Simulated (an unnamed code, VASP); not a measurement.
**BiTeI: VASP beside the unnamed code**

Aim: how closely do two programs agree when they are given the same cell, functional and k mesh? The cell is taken from a series of runs on this material, whose earlier steps may have relaxed or scaled it; both programs get it as it stands.

Program: the unnamed code. Level of theory: plane waves, with VASP 6.6.1 beside it; single point at LDA. Results are calculated unless marked as measured.

## (1) The starting structure

It takes space group P3m1 (No. 156, trigonal). The conventional cell has a = 4.339 Å, b = 4.339 Å, c = 6.854 Å, α = 90.00°, β = 90.00°, γ = 120.00°. Bi has 3 Te at 2.98 Å and 3 I at 3.20 Å nearest. I has 3 Bi at 3.20 Å nearest. Nearest to Te lie 3 Bi at 2.98 Å. Farther neighbours and most contacts between anions are not listed.

As a file:

```xyz
3
Lattice="4.3391 0.0000 0.0000 -2.1696 3.7578 0.0000 0.0000 0.0000 6.8540" Properties=species:S:1:pos:R:3 pbc="T T T"
Bi    0.0000    0.0000    6.3148
I     0.0000    2.5052    1.4468
Te    2.1696    1.2526    4.7079
```

## (2) VASP: single point, LDA

A single point gives forces, pressure and levels at one fixed geometry, so differences don't come from the geometry; what else differs is listed under the comparison.

Lines of VASP's logs that name or quote its potential files are left out.

Input file INCAR:

```
SYSTEM = BiTeI
PREC = Accurate
ENCUT = 400
EDIFF = 1E-06
NELM = 100
ISMEAR = 0
SIGMA = 0.03
LREAL = .FALSE.
ALGO = Normal
GGA = PW92
NBANDS = 20
LORBIT = 11
LWAVE = .FALSE.
LCHARG = .FALSE.
KPAR = 2
ISIF = 2
```

Input file POSCAR:

```
BiTeI
1.0
    4.3391000738      0.0000000000      0.0000000000
   -2.1695500369      3.7577708935      0.0000000000
    0.0000000000      0.0000000000      6.8540000000
Bi I Te
1 1 1
Direct
    0.0000000000      0.0000000000      0.9213350900
    0.3333333333      0.6666666667      0.2110858600
    0.6666666667      0.3333333333      0.6868790400
```

Input file KPOINTS:

```
Automatic mesh
0
Gamma
6 6 4
0 0 0
```

Potentials, in the order of the species: Bi_d, I and Te (LDA family, release 64).

Launch:

```
$ mpirun -np 2 vasp_std
```

Numbers of over 12 decimals in the logs are rounded to 6 here.

What it wrote:

```text
[banner, memory and clock lines left out]
running    2 mpi-ranks, on    1 nodes
 distrk:  each k-point on    1 cores,    2 groups
 distr:  one band on    1 cores,    1 groups

 POSCAR found type information on POSCAR BiI Te
 POSCAR found :  3 types and       3 ions
|                                                                             |
|               ----> ADVICE to this user running VASP <----                  |
|                                                                             |
|     You enforced a specific xc type in the INCAR file but a different       |
|     [... a line on the potential file left out ...]
|     I HOPE YOU KNOW WHAT YOU ARE DOING!                                     |
|                                                                             |

 LDA part: xc-table for (Slater(with rela. corr.)+PW92), standard interpolation
 POSCAR, INCAR and KPOINTS ok, starting setup
 FFT: planning ... GRIDC
 FFT: planning ... GRID_SOFT
 FFT: planning ... GRID
 WAVECAR not read
 entering main loop
       N       E                     dE             d eps       ncg     rms          rms(c)
DAV:   1     0.194124188414E+03    0.19412E+03   -0.10284E+04   976   0.111E+03
DAV:   2     0.539538277733E+01   -0.18873E+03   -0.18217E+03  1112   0.281E+02
DAV:   3    -0.110128881057E+02   -0.16408E+02   -0.16276E+02  1204   0.938E+01
DAV:   4    -0.114981643169E+02   -0.48528E+00   -0.48500E+00  1264   0.184E+01
DAV:   5    -0.115094244839E+02   -0.11260E-01   -0.11260E-01  1332   0.244E+00    0.537E+00
DAV:   6    -0.113235982512E+02    0.18583E+00   -0.57173E-01  1324   0.439E+00    0.385E+00
DAV:   7    -0.113143630900E+02    0.92352E-02   -0.12516E-01  1124   0.162E+00    0.127E+00
DAV:   8    -0.113131311891E+02    0.12319E-02   -0.11990E-02  1100   0.768E-01    0.369E-01
DAV:   9    -0.113130096689E+02    0.12152E-03   -0.13938E-03  1116   0.229E-01    0.121E-01
DAV:  10    -0.113130103449E+02   -0.67592E-06   -0.13650E-04  1156   0.629E-02    0.320E-02
DAV:  11    -0.113130126116E+02   -0.22667E-05   -0.15506E-05  1456   0.226E-02    0.158E-02
DAV:  12    -0.113130128167E+02   -0.20509E-06   -0.65113E-07   668   0.506E-03
   1 F= -.11313013E+02 E0= -.11313013E+02  d E =-.120594E-25
```

Hardware: 2 MPI ranks of AMD EPYC 7R43 (Zen 3), shared host.

From OUTCAR (step 2):

```text
ion  position               nearest neighbor table
   1  0.000  0.000  0.921-   3 2.98   3 2.98   3 2.98   2 3.20   2 3.20   2 3.20
   2  0.333  0.667  0.211-   1 3.20   1 3.20   1 3.20
   3  0.667  0.333  0.687-   1 2.98   1 2.98   1 2.98

  LATTYP: Found a hexagonal cell.
 ALAT       =     4.3391000738
 C/A-ratio  =     1.5795902107

 Subroutine GETGRP returns: Found  6 space group operations
 (whereof  6 operations were pure point group operations)

The static configuration has the point symmetry C_3v.

 Found     24 irreducible k-points:

   k-points           NKPTS =     24   k-points in BZ     NKDIM =     24   number of bands    NBANDS=     20

   dimension x,y,z NGX =    28 NGY =   28 NGZ =   48
   dimension x,y,z NGXF=    56 NGYF=   56 NGZF=   96

   ENCUT  =  400.0 eV  29.40 Ry    5.42 a.u.   7.08  7.08 11.18*2*pi/ulx,y,z

   NELECT =      28.0000    total number of electrons

 k-points in reciprocal lattice and weights: Automatic mesh
   0.00000000  0.00000000  0.00000000       0.007
   0.16666667 -0.00000000  0.00000000       0.042
   0.33333333  0.00000000  0.00000000       0.042
   0.50000000 -0.00000000  0.00000000       0.021
   0.16666667  0.16666667  0.00000000       0.042
   0.33333333  0.16666667  0.00000000       0.083
   0.33333333  0.33333333  0.00000000       0.014
   0.00000000  0.00000000  0.25000000       0.014
   0.16666667 -0.00000000  0.25000000       0.042
[...]
0.33333333  0.16666667  0.50000000       0.083
   0.33333333  0.33333333  0.50000000       0.014

 average (electrostatic) potential at core
       1-106.5258       2 -91.6822       3 -90.1906

 E-fermi :   4.4547

 k-point     1 :       0.0000    0.0000    0.0000
  band No.  band energies     occupation
    ...
     10       2.7943      2.00000
     11       2.7943      2.00000
     12       3.3843      2.00000
     13       3.3843      2.00000
     14       3.6740      2.00000
     15       5.6389      0.00000
     16       6.4262      0.00000
     17       6.4262      0.00000
     18      10.1840      0.00000
     19      10.6490      0.00000
    ...

 k-point     2 :       0.1667   -0.0000    0.0000
  band No.  band energies     occupation
    ...
     10       2.1323      2.00000
     11       2.2449      2.00000
     12       3.5292      2.00000
     13       3.5341      2.00000
     14       4.1203      2.00000
     15       5.9078      0.00000
     16       6.6813      0.00000
     17       6.7271      0.00000
     18       9.7475      0.00000
     19      10.6720      0.00000
    ...

 k-point     3 :       0.3333    0.0000    0.0000
  band No.  band energies     occupation
    ...
     10       1.2101      2.00000
     11       1.6094      2.00000
     12       2.8615      2.00000
     13       3.4638      2.00000
     14       3.8267      2.00000
     15       6.0491      0.00000
     16       7.0800      0.00000
     17       7.9336      0.00000
     18       8.8810      0.00000
     19      11.2432      0.00000
    ...

  Total        0.4189850      0.4189850      0.8784158      0.0000000     -0.0000000      0.0000000
  in kB        6.0066876      6.0066876     12.5932156      0.0000000     -0.0000000      0.0000000
  external PRESSURE =       8.2021969 kB  Pullay stress =       0.0000000 kB

  energy-cutoff  :      400.00
  volume of cell :      111.76
      direct lattice vectors                 reciprocal lattice vectors
     4.339100074  0.000000000  0.000000000     0.230462534  0.133057606  0.000000000
    -2.169550037  3.757770894  0.000000000     0.000000000  0.266115213  0.000000000
     0.000000000  0.000000000  6.854000000     0.000000000  0.000000000  0.145900204

 POSITION                                       TOTAL-FORCE (eV/Angst)
 -----------------------------------------------------------------------------------
      0.00000      0.00000      6.31483        -0.000000      0.000000      0.243501
     -0.00000      2.50518      1.44678         0.000000      0.000000      0.341101
      2.16955      1.25259      4.70787         0.000000     -0.000000     -0.584601
 -----------------------------------------------------------------------------------
    total drift:                               -0.000000      0.000000     -0.000274

  FREE ENERGIE OF THE ION-ELECTRON SYSTEM (eV)
  ---------------------------------------------------
  free  energy   TOTEN  =       -11.3130128167 eV

  energy  without entropy=      -11.3130128167  energy(sigma->0) =      -11.31301282

 total charge
# of ion       s       p       d       tot
------------------------------------------
    1        1.620   1.137   9.958  12.714
    2        1.525   2.748   0.017   4.290
    3        1.402   1.962   0.025   3.389
--------------------------------------------------
tot          4.547   5.848   9.999  20.394

[... 3 further parts left out ...]
```

The run ends at a pressure of 0.82 GPa, with forces up to 0.58 eV/Å.

## (3) the unnamed code: single point, LDA

The unnamed code runs on its default PAW (the set named soft_2) files.

The same cell, functional (in two slightly different forms), mesh and smearing now go to the unnamed code, which takes its cutoff from its data sets.

Input file input.yaml:

```yaml
crystal:
  lattice:
    - [4.3391000738, 0.0, 0.0]
    - [-2.1695500369, 3.7577708935, 0.0]
    - [0.0, 0.0, 6.854]
  atoms:
    - { symbol: Bi, position: [0.0, 0.0, 0.92133509] }
    - { symbol: I, position: [0.3333333333, 0.6666666667, 0.21108586] }
    - { symbol: Te, position: [0.6666666667, 0.3333333333, 0.68687904] }
hamiltonian:
  xc: lda
  pseudopotentials: { kind: paw }
kpoints:
  mp_grid: { grid: [6, 6, 4] }
  band_path:
    path:
      - [0.0, 0.0, 0.0]
      - [0.16667, 0.0, 0.0]
      - [0.33333, 0.0, 0.0]
      - [0.5, 0.0, 0.0]
      - [0.46296, 0.07407, 0.0]
      - [0.40741, 0.18519, 0.0]
      - [0.35185, 0.2963, 0.0]
      - [0.2963, 0.2963, 0.0]
      - [0.18519, 0.18519, 0.0]
      - [0.07407, 0.07407, 0.0]
      - [0.0, 0.0, 0.0]
      - [0.0, 0.0, 0.16667]
      - [0.0, 0.0, 0.33333]
      - [0.0, 0.0, 0.5]
      - [0.11111, 0.0, 0.5]
      - [0.33333, 0.0, 0.5]
      - [0.5, 0.0, 0.5]
      - [0.46296, 0.07407, 0.5]
      - [0.40741, 0.18519, 0.5]
      - [0.35185, 0.2963, 0.5]
      - [0.2963, 0.2963, 0.5]
      - [0.18519, 0.18519, 0.5]
      - [0.07407, 0.07407, 0.5]
      - [0.03704, 0.03704, 0.5]
      - [0.5, 0.0, 0.5]
      - [0.5, 0.0, 0.33333]
      - [0.5, 0.0, 0.16667]
      - [0.5, 0.0, 0.0]
      - [0.33333, 0.33333, 0.11111]
      - [0.33333, 0.33333, 0.27778]
      - [0.33333, 0.33333, 0.5]
    npoints: 1
scf:
  occupations: { method: gaussian, width: 0.03 }
  n_extra_bands: 7
output:
  forces: true
  stress: true
  eigenvalues: true
```

Launch:

```
$ dft run input.yaml --threads 2 --pin off --max-ram 4608MiB --backend cpu --events-out ev --progress --plain --runs-dir out
```

What it wrote:

```text
scf.n_extra_bands = 7 over 24 filled bands (N_el = 48.0): the run solves 31 bands
Engine: dft, x86_64-unknown-linux-gnu
Pseudopotentials: kind: paw
Pseudopotential: Bi, paw, valence charge 15, recommended cutoff 420 eV (normal), Bi.paw
Pseudopotential: I, paw, valence charge 17, recommended cutoff 420 eV (normal), I.paw
Pseudopotential: Te, paw, valence charge 16, recommended cutoff 420 eV (normal), Te.paw
Functional definition: SPW92
  exchange = slater_x
  correlation = pw_c
Crystal: 3 atoms, lattice volume = 111.757 Å³
Basis set: ecut = 420 eV, 2213 PW (Γ)
Bands: 31, of which v1, the nominal top of the filled ones, is band 24 counted from 1 (23 counted from 0)
Symmetry: 6 space group operations
Space group: P3m1 (ITA 156), of the structure as read, at distance tolerance 4.8e-5 Å
k-points: 24 of 144 (time reversal used)
Non-local potential: Bi, projectors of the file, l = 0: 2, l = 1: 2, l = 2: 2, l = 3: 2
Non-local potential: I, projectors of the file, l = 0: 2, l = 1: 2, l = 2: 2, l = 3: 2
Non-local potential: Te, projectors of the file, l = 0: 2, l = 1: 2, l = 2: 2, l = 3: 2
PAW form: soft (Blöchl's): semilocal exchange-correlation on the pseudo side does not see the compensation charge
PAW frozen core: Bi, regenerated for the run's functional, and the local potential with it (the file was generated under x = pbe(κ = 0.804, μ = 0.219515), c = pbe(β = 0.066725))
PAW frozen core: I, regenerated for the run's functional, and the local potential with it (the file was generated under x = pbe(κ = 0.804, μ = 0.219515), c = pbe(β = 0.066725))
PAW frozen core: Te, regenerated for the run's functional, and the local potential with it (the file was generated under x = pbe(κ = 0.804, μ = 0.219515), c = pbe(β = 0.066725))
PAW one-centre angular grid: Bi, 590 points (default); XC on 64 Gauss nodes
PAW one-centre angular grid: I, 590 points (default); XC on 64 Gauss nodes
PAW one-centre angular grid: Te, 590 points (default); XC on 64 Gauss nodes
Initial density: superposition of atomic densities (neutral atoms: chi_scale 0, normalization atom), corrected by the library's trained network
Initial wavefunctions: pseudopotential atomic-orbital guess
Functional: x = slater, c = lda
SCF iter   1: F=—  HF=-26269.868212 eV  |F-HF|=—  |Δ(HF+E_count)|=         —  Δρ=4.00e-3  dr2=1.11e-2  ethr=1.77e-3  ⟨swp⟩=8.9  Hψ=4032  notcnv=0
preconditioner: auto → Resta (q_TF=auto, 2.370 Å⁻¹)  ε∞=3.1  [insulator: Δε(μ)=1.099 eV  Ē_g=10.186 eV  σ=0.030 eV  W_gap=1.00  n_scr=22 (ndim 8)  ℏωp=14.9 eV  f_vac=0.069  D(μ)=0.00/eV (n_scr^D=0)  ε∞_Penn≈3.1]
SCF iter   2: F=—  HF=-26269.864551 eV  |F-HF|=—  |Δ(HF+E_count)|=   3.66e-3  Δρ=2.13e-3  dr2=2.38e-3  ethr=2.31e-5  ⟨swp⟩=2.2  Hψ=1481  notcnv=0  defer=54
SCF iter   3: F=—  HF=-26269.864297 eV  |F-HF|=—  |Δ(HF+E_count)|=   2.53e-4  Δρ=4.47e-4  dr2=3.91e-4  ethr=4.96e-6  ⟨swp⟩=2.7  Hψ=1276  notcnv=0  defer=54
SCF iter   4: F=—  HF=-26269.864236 eV  |F-HF|=—  |Δ(HF+E_count)|=   6.16e-5  Δρ=1.49e-4  dr2=3.01e-5  ethr=8.14e-7  ⟨swp⟩=2.5  Hψ=1043  notcnv=0  defer=54
SCF iter   5: F=—  HF=-26269.864236 eV  |F-HF|=—  |Δ(HF+E_count)|=   2.33e-7  Δρ=4.16e-5  dr2=2.51e-6  ethr=6.27e-8  ⟨swp⟩=2.0  Hψ=1141  notcnv=0  defer=54
SCF iter   6: F=—  HF=-26269.864236 eV  |F-HF|=—  |Δ(HF+E_count)|=   2.24e-7  Δρ=1.24e-5  dr2=2.65e-7  ethr=5.22e-9  ⟨swp⟩=2.0  Hψ=1141  notcnv=0  defer=54
SCF iter   7: F=-26269.864236 eV  HF=-26269.864236 eV  |F-HF|=1.24e-8  |Δ(HF+E_count)|=   1.50e-7  Δρ=3.21e-6  dr2=4.05e-8  ethr=2.08e-10  ⟨swp⟩=11.1  Hψ=3716  notcnv=0
SCF 1 converged in 7 iterations: F = -26269.864236 eV  dr2 = 4.05e-8
  greatest PAW one-centre occupation: 1.000 electrons in one spin orbital (limit 2), on the I atom at site 1 (counted from 0), in its partial waves of l = 2
NSCF: frozen V_eff on 31 k-points
SCF converged after 7 iterations
Free energy (F): -26269.864236 eV
Harris-Foulkes:  -26269.864236 eV  (|F-HF|=1.24e-8)
Internal energy: -26269.864236 eV  (E = F + TS)
E sigma→0 (E₀):  -26269.864236 eV
Fermi energy:    7.474569 eV
--- Per-component energies (eV) ---
  E_band       = -785.059314
  E_kinetic    = 675.047564
  E_local      = -5144.350290  (includes V_loc(G=0)·N_el)
  E_nonlocal   = 174.469337
  E_hartree    = 2489.631116
  E_xc         = -402.947746
  E_vxc        = -379.657649  (∫ρ·V_xc dr)
  E_paw        = -19521.689532  (= ΣΔE_a)
  E_vpaw       = -1089.833587  (= ΣTr[D̂ρ^β])
  E_aug_tail   = -0.000661  (compensation charges beyond the density's cutoff)
  E_ewald      = -4541.479015
  E_core_change = 1.454991  (= ΣΔE_core)
  E_smearing   = -0.000000  (= −TS)
  E_closure    = 0.000000  (closes the sum)
  Σ components = -26269.864236   (vs F -26269.864236, Δ=0.00e0)
--- Forces (eV/Å), atoms counted from 1 ---
  atom   1  Bi     0.00000000    -0.00000000     0.21869080
  atom   2  I      0.00000000    -0.00000000     0.32961968
  atom   3  Te    -0.00000000     0.00000000    -0.54844125
  max |Σ_I F_I| component: 1.31e-4 eV/Å
--- Stress (GPa, compression-positive) ---
        0.507505       0.000000      -0.000000
        0.000000       0.507505       0.000000
       -0.000000      -0.000000       1.167388
  P = ⅓ Tr σ = 0.7275 GPa (7.275 kbar)
--- Band table (eV; the first three rows and the last of 24) ---
  k-point 0: bands = [... 20 lower, 5.4841, 6.0742, 6.0742, 6.3420, 8.3353, 9.1128, 9.1128, 12.8664, ... 3 higher]
  k-point 1: bands = [... 20 lower, 5.4449, 6.1594, 6.1594, 6.6072, 8.1911, 8.9898, 8.9898, 12.8870, ... 3 higher]
  k-point 2: bands = [... 20 lower, 5.4126, 6.2410, 6.2410, 6.8335, 8.0365, 8.8681, 8.8681, 12.6632, ... 3 higher]
  k-point 23: bands = [... 20 lower, 3.2611, 5.9321, 6.2015, 6.6161, 9.2744, 9.7276, 10.1872, 13.4936, ... 3 higher]
```

Elapsed: 5.6 s, on 2 threads of Intel Xeon Platinum 8375C at 2.90GHz (Ice Lake), shared host; peak memory 0.44 GiB.

The column dr2 measures how far the density is from self-consistency, as an energy; F and HF (Harris–Foulkes) agree once it is small.

## (4) Comparison

Known differences besides the PAW data sets themselves: the data sets hold 48 valence electrons in the unnamed code (default PAW (the set named soft_2) files) and 28 in VASP; the cutoff is 420 eV in the unnamed code and 400 eV in VASP; the unnamed code makes its cores anew for this functional, VASP keeps those of its LDA data sets. Total energies have different zeros and are not compared.

Both answers:

| quantity | unnamed code | VASP | difference |
| --- | --- | --- | --- |
| pressure (GPa) | 0.73 | 0.82 | -0.09 |
| gap on the k mesh (eV) | 1.125 | 1.122 | +0.003 |

Forces (eV/Å; atoms numbered as in POSCAR):

| atom | unnamed code x, y, z | VASP x, y, z |
| --- | --- | --- |
| Bi1 | 0.000, 0.000, 0.219 | 0.000, 0.000, 0.244 |
| I2 | 0.000, 0.000, 0.330 | 0.000, 0.000, 0.341 |
| Te3 | 0.000, 0.000, -0.548 | 0.000, 0.000, -0.585 |

The forces differ by 15 meV/Å r.m.s., which is 6.3 % of the r.m.s. force of 0.24 eV/Å (both taken over all components). The unnamed code's pressure holds a Pulay correction of 0.03 GPa; VASP's holds none.

## (5) What moves the difference

The difference is large enough to ask for its cause, so further runs change the set-up of one program at a time, as the table lists.

| run | r.m.s. force difference (% of the r.m.s. force) |
| --- | --- |
| as above | 6.3 |
| VASP with the data sets Bi_d_GW, I_GW and Te_GW, a cutoff of 520 eV and GGA = CA, the Perdew-Zunger form of LDA | 4.6 |

## (6) Results

| Quantity | Value |
| --- | --- |
| r.m.s. force difference (single point, LDA) | 6.3 % of the r.m.s. force |

The r.m.s. force difference is 6.3 % of the r.m.s. force (single point, LDA), beyond the 3 % picked in this series as the mark of a large difference. For single point, LDA: no further run halves the r.m.s. force difference. Differences of this kind measure data sets and numerical settings, not the functional's error against experiment.

[Lines on the potential files, build, host, timing and source positions are cut from VASP's logs without a mark.]

[Logs are printed without paths, hosts, clocks, repeated set-up lines and the standing remarks that a program may print on its own settings, such as how far it seeks lower states.]

[Hosts, paths, dates, database ids (printed as entryN), source tags and the programs' standing remarks are cut or masked in the printed files.]
